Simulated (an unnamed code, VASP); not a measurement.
# Cross-check of K2S between VASP and the unnamed code, part 2 of 2

One calculation is typed for both programs; each brings its own data sets. How far apart do they land? The structure shown is the end of the unnamed-code relaxation below.

VASP 6.6.1 and the unnamed code.

So far: Set-up; the unnamed code: relaxation, HSE06.

## (3) VASP: single point, HSE06

Level of this step: HSE06; plane waves and PAW (K_sv, S) (VASP).

The same cell, functional, mesh and smearing now go to VASP, with its own data sets.

Lines of VASP's logs that name or quote its potential files are left out.

The run reads the wave functions of an earlier VASP run, which isn't shown here.

Contents of INCAR:

```
SYSTEM = K2S
PREC = Accurate
ENCUT = 400
EDIFF = 1E-06
NELM = 100
ISMEAR = 0
SIGMA = 0.02
LREAL = .FALSE.
ALGO = Normal
LHFCALC = .TRUE.
AEXX = 0.25
GGA = PE
HFSCREEN = 0.208
LASPH = .TRUE.
NBANDS = 18
PRECFOCK = Fast
LORBIT = 11
LWAVE = .FALSE.
LCHARG = .FALSE.
KPAR = 8
ISIF = 2
```

Contents of POSCAR:

```
K2S
1.0
    0.0000000000      3.7109764853      3.7109764853
    3.7109764853      0.0000000000      3.7109764853
    3.7109764853      3.7109764853      0.0000000000
K S
2 1
Direct
    0.2500000000      0.2500000000      0.2500000000
    0.7500000000      0.7500000000      0.7500000000
    0.0000000000      0.0000000000      0.0000000000
```

Contents of KPOINTS:

```
Automatic mesh
0
Gamma
4 4 4
0 0 0
```

Potentials, in the order of the species: K_sv and S (PBE family, release 64).

Started as:

```
$ mpirun -np 8 vasp_std
```

Numbers of over 12 decimals in the logs are rounded to 6 here.

The program printed:

```text
[banner, memory and clock lines left out]
running    8 mpi-ranks, on    1 nodes
 distrk:  each k-point on    1 cores,    8 groups
 distr:  one band on    1 cores,    1 groups

 POSCAR found type information on POSCAR K S
 POSCAR found :  2 types and       3 ions
|                                                                             |
|           W    W    AA    RRRRR   N    N  II  N    N   GGGG   !!!           |
|           W    W   A  A   R    R  NN   N  II  NN   N  G    G  !!!           |
|           W    W  A    A  R    R  N N  N  II  N N  N  G       !!!           |
|           W WW W  AAAAAA  RRRRR   N  N N  II  N  N N  G  GGG   !            |
|           WW  WW  A    A  R   R   N   NN  II  N   NN  G    G                |
|           W    W  A    A  R    R  N    N  II  N    N   GGGG   !!!           |
|                                                                             |
|     For optimal performance we recommend to set                             |
|       NCORE = 2 up to number-of-cores-per-socket                            |
|     NCORE specifies how many cores store one orbital (NPAR=cpu/NCORE).      |
|     This setting can greatly improve the performance of VASP for DFT.       |
|     The default, NCORE=1 might be grossly inefficient on modern             |
|     multi-core architectures or massively parallel machines. Do your        |
|     Unfortunately you need to use the default for GW and RPA                |
|     calculations (for HF NCORE is supported but not extensively tested      |
|     yet).                                                                   |
|                                                                             |

 LDA part: xc-table for (Slater+PW92), standard interpolation
 found WAVECAR, reading the header
 POSCAR, INCAR and KPOINTS ok, starting setup
 FFT: planning ... GRIDC
 FFT: planning ... GRID_SOFT
 FFT: planning ... GRID
 reading WAVECAR
 the WAVECAR file was read successfully
 initial charge from wavefunction
 entering main loop
       N       E                     dE             d eps       ncg     rms          rms(c)
DAV:   1    -0.108431168410E+02   -0.10843E+02   -0.36089E-01   296   0.448E+00    0.179E+00
DAV:   2    -0.108462876029E+02   -0.31708E-02   -0.19277E-02   390   0.669E-01    0.121E+00
DAV:   3    -0.108454470634E+02    0.84054E-03   -0.18822E-03   360   0.236E-01    0.672E-01
DAV:   4    -0.108453057534E+02    0.14131E-03   -0.57462E-04   420   0.114E-01    0.377E-01
DAV:   5    -0.108452734652E+02    0.32288E-04   -0.75731E-05   432   0.457E-02    0.210E-01
DAV:   6    -0.108452640808E+02    0.93844E-05   -0.19143E-05   332   0.236E-02    0.115E-01
DAV:   7    -0.108452649855E+02   -0.90475E-06   -0.73930E-06   262   0.153E-02
   1 F= -.10845265E+02 E0= -.10845265E+02  d E =-.122104E-47
```

From OUTCAR (step 3):

```text
ion  position               nearest neighbor table
   1  0.250  0.250  0.250-   3 3.21   3 3.21   3 3.21   3 3.21   2 3.71   2 3.71   2 3.71   2 3.71
                             2 3.71   2 3.71
   2  0.750  0.750  0.750-   3 3.21   3 3.21   3 3.21   3 3.21   1 3.71   1 3.71   1 3.71   1 3.71
                             1 3.71   1 3.71
   3  0.000  0.000  0.000-   2 3.21   2 3.21   2 3.21   1 3.21   2 3.21   1 3.21   1 3.21   1 3.21

  LATTYP: Found a face centered cubic cell.
 ALAT       =     7.4219529706

 Subroutine GETGRP returns: Found 48 space group operations
 (whereof 48 operations were pure point group operations)

The static configuration has the point symmetry O_h .

 Found      8 irreducible k-points:

   k-points           NKPTS =      8   k-points in BZ     NKDIM =     64   number of bands    NBANDS=     18

   dimension x,y,z NGX =    36 NGY =   36 NGZ =   36
   dimension x,y,z NGXF=    72 NGYF=   72 NGZF=   72

   ENCUT  =  400.0 eV  29.40 Ry    5.42 a.u.   8.56  8.56  8.56*2*pi/ulx,y,z

   NELECT =      24.0000    total number of electrons

 k-points in reciprocal lattice and weights: Automatic mesh
   0.00000000  0.00000000  0.00000000       0.016
   0.25000000  0.00000000  0.00000000       0.125
   0.50000000  0.00000000  0.00000000       0.062
   0.25000000  0.25000000  0.00000000       0.094
   0.50000000  0.25000000  0.00000000       0.375
  -0.25000000  0.25000000  0.00000000       0.188
   0.50000000  0.50000000  0.00000000       0.047
  -0.25000000  0.50000000  0.25000000       0.094

  exchange ACFDT corr.  =         0.00000000  see jH, gK, PRB 81, 115126

 average (electrostatic) potential at core
       1 -32.0667       2 -32.0667       3 -85.3553

 E-fermi :  -0.8599

 k-point     1 :       0.0000    0.0000    0.0000
  band No.  band energies     occupation
    ...
      8     -14.6490      2.00000
      9     -11.6657      2.00000
     10      -1.2398      2.00000
     11      -1.2398      2.00000
     12      -1.2398      2.00000
     13       2.2227      0.00000
     14       5.6304      0.00000
     15       5.6304      0.00000
     16       7.6689      0.00000
     17       7.6689      0.00000
    ...

 k-point     2 :       0.2500    0.0000    0.0000
  band No.  band energies     occupation
    ...
      8     -14.6878      2.00000
      9     -11.5479      2.00000
     10      -1.5336      2.00000
     11      -1.1798      2.00000
     12      -1.1798      2.00000
     13       3.2884      0.00000
     14       5.6923      0.00000
     15       5.6923      0.00000
     16       6.5403      0.00000
     17       7.6768      0.00000
    ...

 k-point     3 :       0.5000    0.0000    0.0000
  band No.  band energies     occupation
    ...
      8     -14.7695      2.00000
      9     -11.4397      2.00000
     10      -1.6960      2.00000
     11      -1.1194      2.00000
     12      -1.1194      2.00000
     13       4.6397      0.00000
     14       4.9759      0.00000
     15       5.8777      0.00000
     16       5.8777      0.00000
     17       7.8915      0.00000
    ...

  Total        0.0439636      0.0439636      0.0439636      0.0000000     -0.0000000      0.0000000
  in kB        0.6891430      0.6891430      0.6891430      0.0000000     -0.0000000      0.0000000
  external PRESSURE =       0.6891430 kB  Pullay stress =       0.0000000 kB

  energy-cutoff  :      400.00
  volume of cell :      102.21
      direct lattice vectors                 reciprocal lattice vectors
     0.000000000  3.710976485  3.710976485    -0.134735427  0.134735427  0.134735427
     3.710976485  0.000000000  3.710976485     0.134735427 -0.134735427  0.134735427
     3.710976485  3.710976485  0.000000000     0.134735427  0.134735427 -0.134735427

 POSITION                                       TOTAL-FORCE (eV/Angst)
 -----------------------------------------------------------------------------------
      1.85549      1.85549      1.85549         0.000000      0.000000      0.000000
      5.56646      5.56646      5.56646        -0.000000     -0.000000     -0.000000
      0.00000      0.00000      0.00000        -0.000000     -0.000000     -0.000000
 -----------------------------------------------------------------------------------
    total drift:                                0.000012      0.000008      0.000009

  FREE ENERGIE OF THE ION-ELECTRON SYSTEM (eV)
  ---------------------------------------------------
  free  energy   TOTEN  =       -10.8452649855 eV

  energy  without entropy=      -10.8452649855  energy(sigma->0) =      -10.84526499

 total charge
# of ion       s       p       d       tot
------------------------------------------
    1        1.965   5.621   0.028   7.614
    2        1.965   5.621   0.028   7.614
    3        1.307   2.415   0.000   3.722
--------------------------------------------------
tot          5.238  13.657   0.056  18.951

[... 3 further parts left out ...]
```

The run ends at a pressure of 0.07 GPa.

## (4) Side by side

Known differences besides the potentials themselves: exact exchange at q = 0 is treated differently, which shows on coarse meshes; VASP keeps PBE cores, the unnamed code makes them for the functional; the cutoff is 420 eV in the unnamed code and 400 eV in VASP; the unnamed code's pressure holds a Pulay correction, VASP's none; VASP takes a coarser grid for exact exchange (PRECFOCK = Fast). Total energies have different zeros and are not compared.

The two programs side by side:

| quantity | unnamed code | VASP | difference |
| --- | --- | --- | --- |
| pressure (GPa) | 0.00 | 0.07 | -0.07 |
| gap on the k mesh (eV) | 3.290 | 3.286 | +0.004 |

A gap on the mesh is an upper bound, since the band edges may lie between its points.

## (5) Outcome

```json
{
 "difference in gap on the k mesh (single point, HSE06)": "0.0043 eV"
}
```

The difference in gap on the k mesh is 0.0043 eV (single point, HSE06), within the 0.08 eV picked in this series as the mark of a large difference. 1 further pair of this series is not shown here. How closely two codes agree says nothing of how well the functional describes the real material.

[Lines on the potential files, build, host, timing and source positions are cut from VASP's logs without a mark.]

[Logs are printed without paths, hosts, clocks, repeated set-up lines and the standing remarks that a program may print on its own settings, such as how far it seeks lower states.]

[Hosts, paths, dates, database ids (printed as entryN), source tags and the programs' standing remarks are cut or masked in the printed files.]

[VASP runs that did not converge can be left out without a line of their own.]
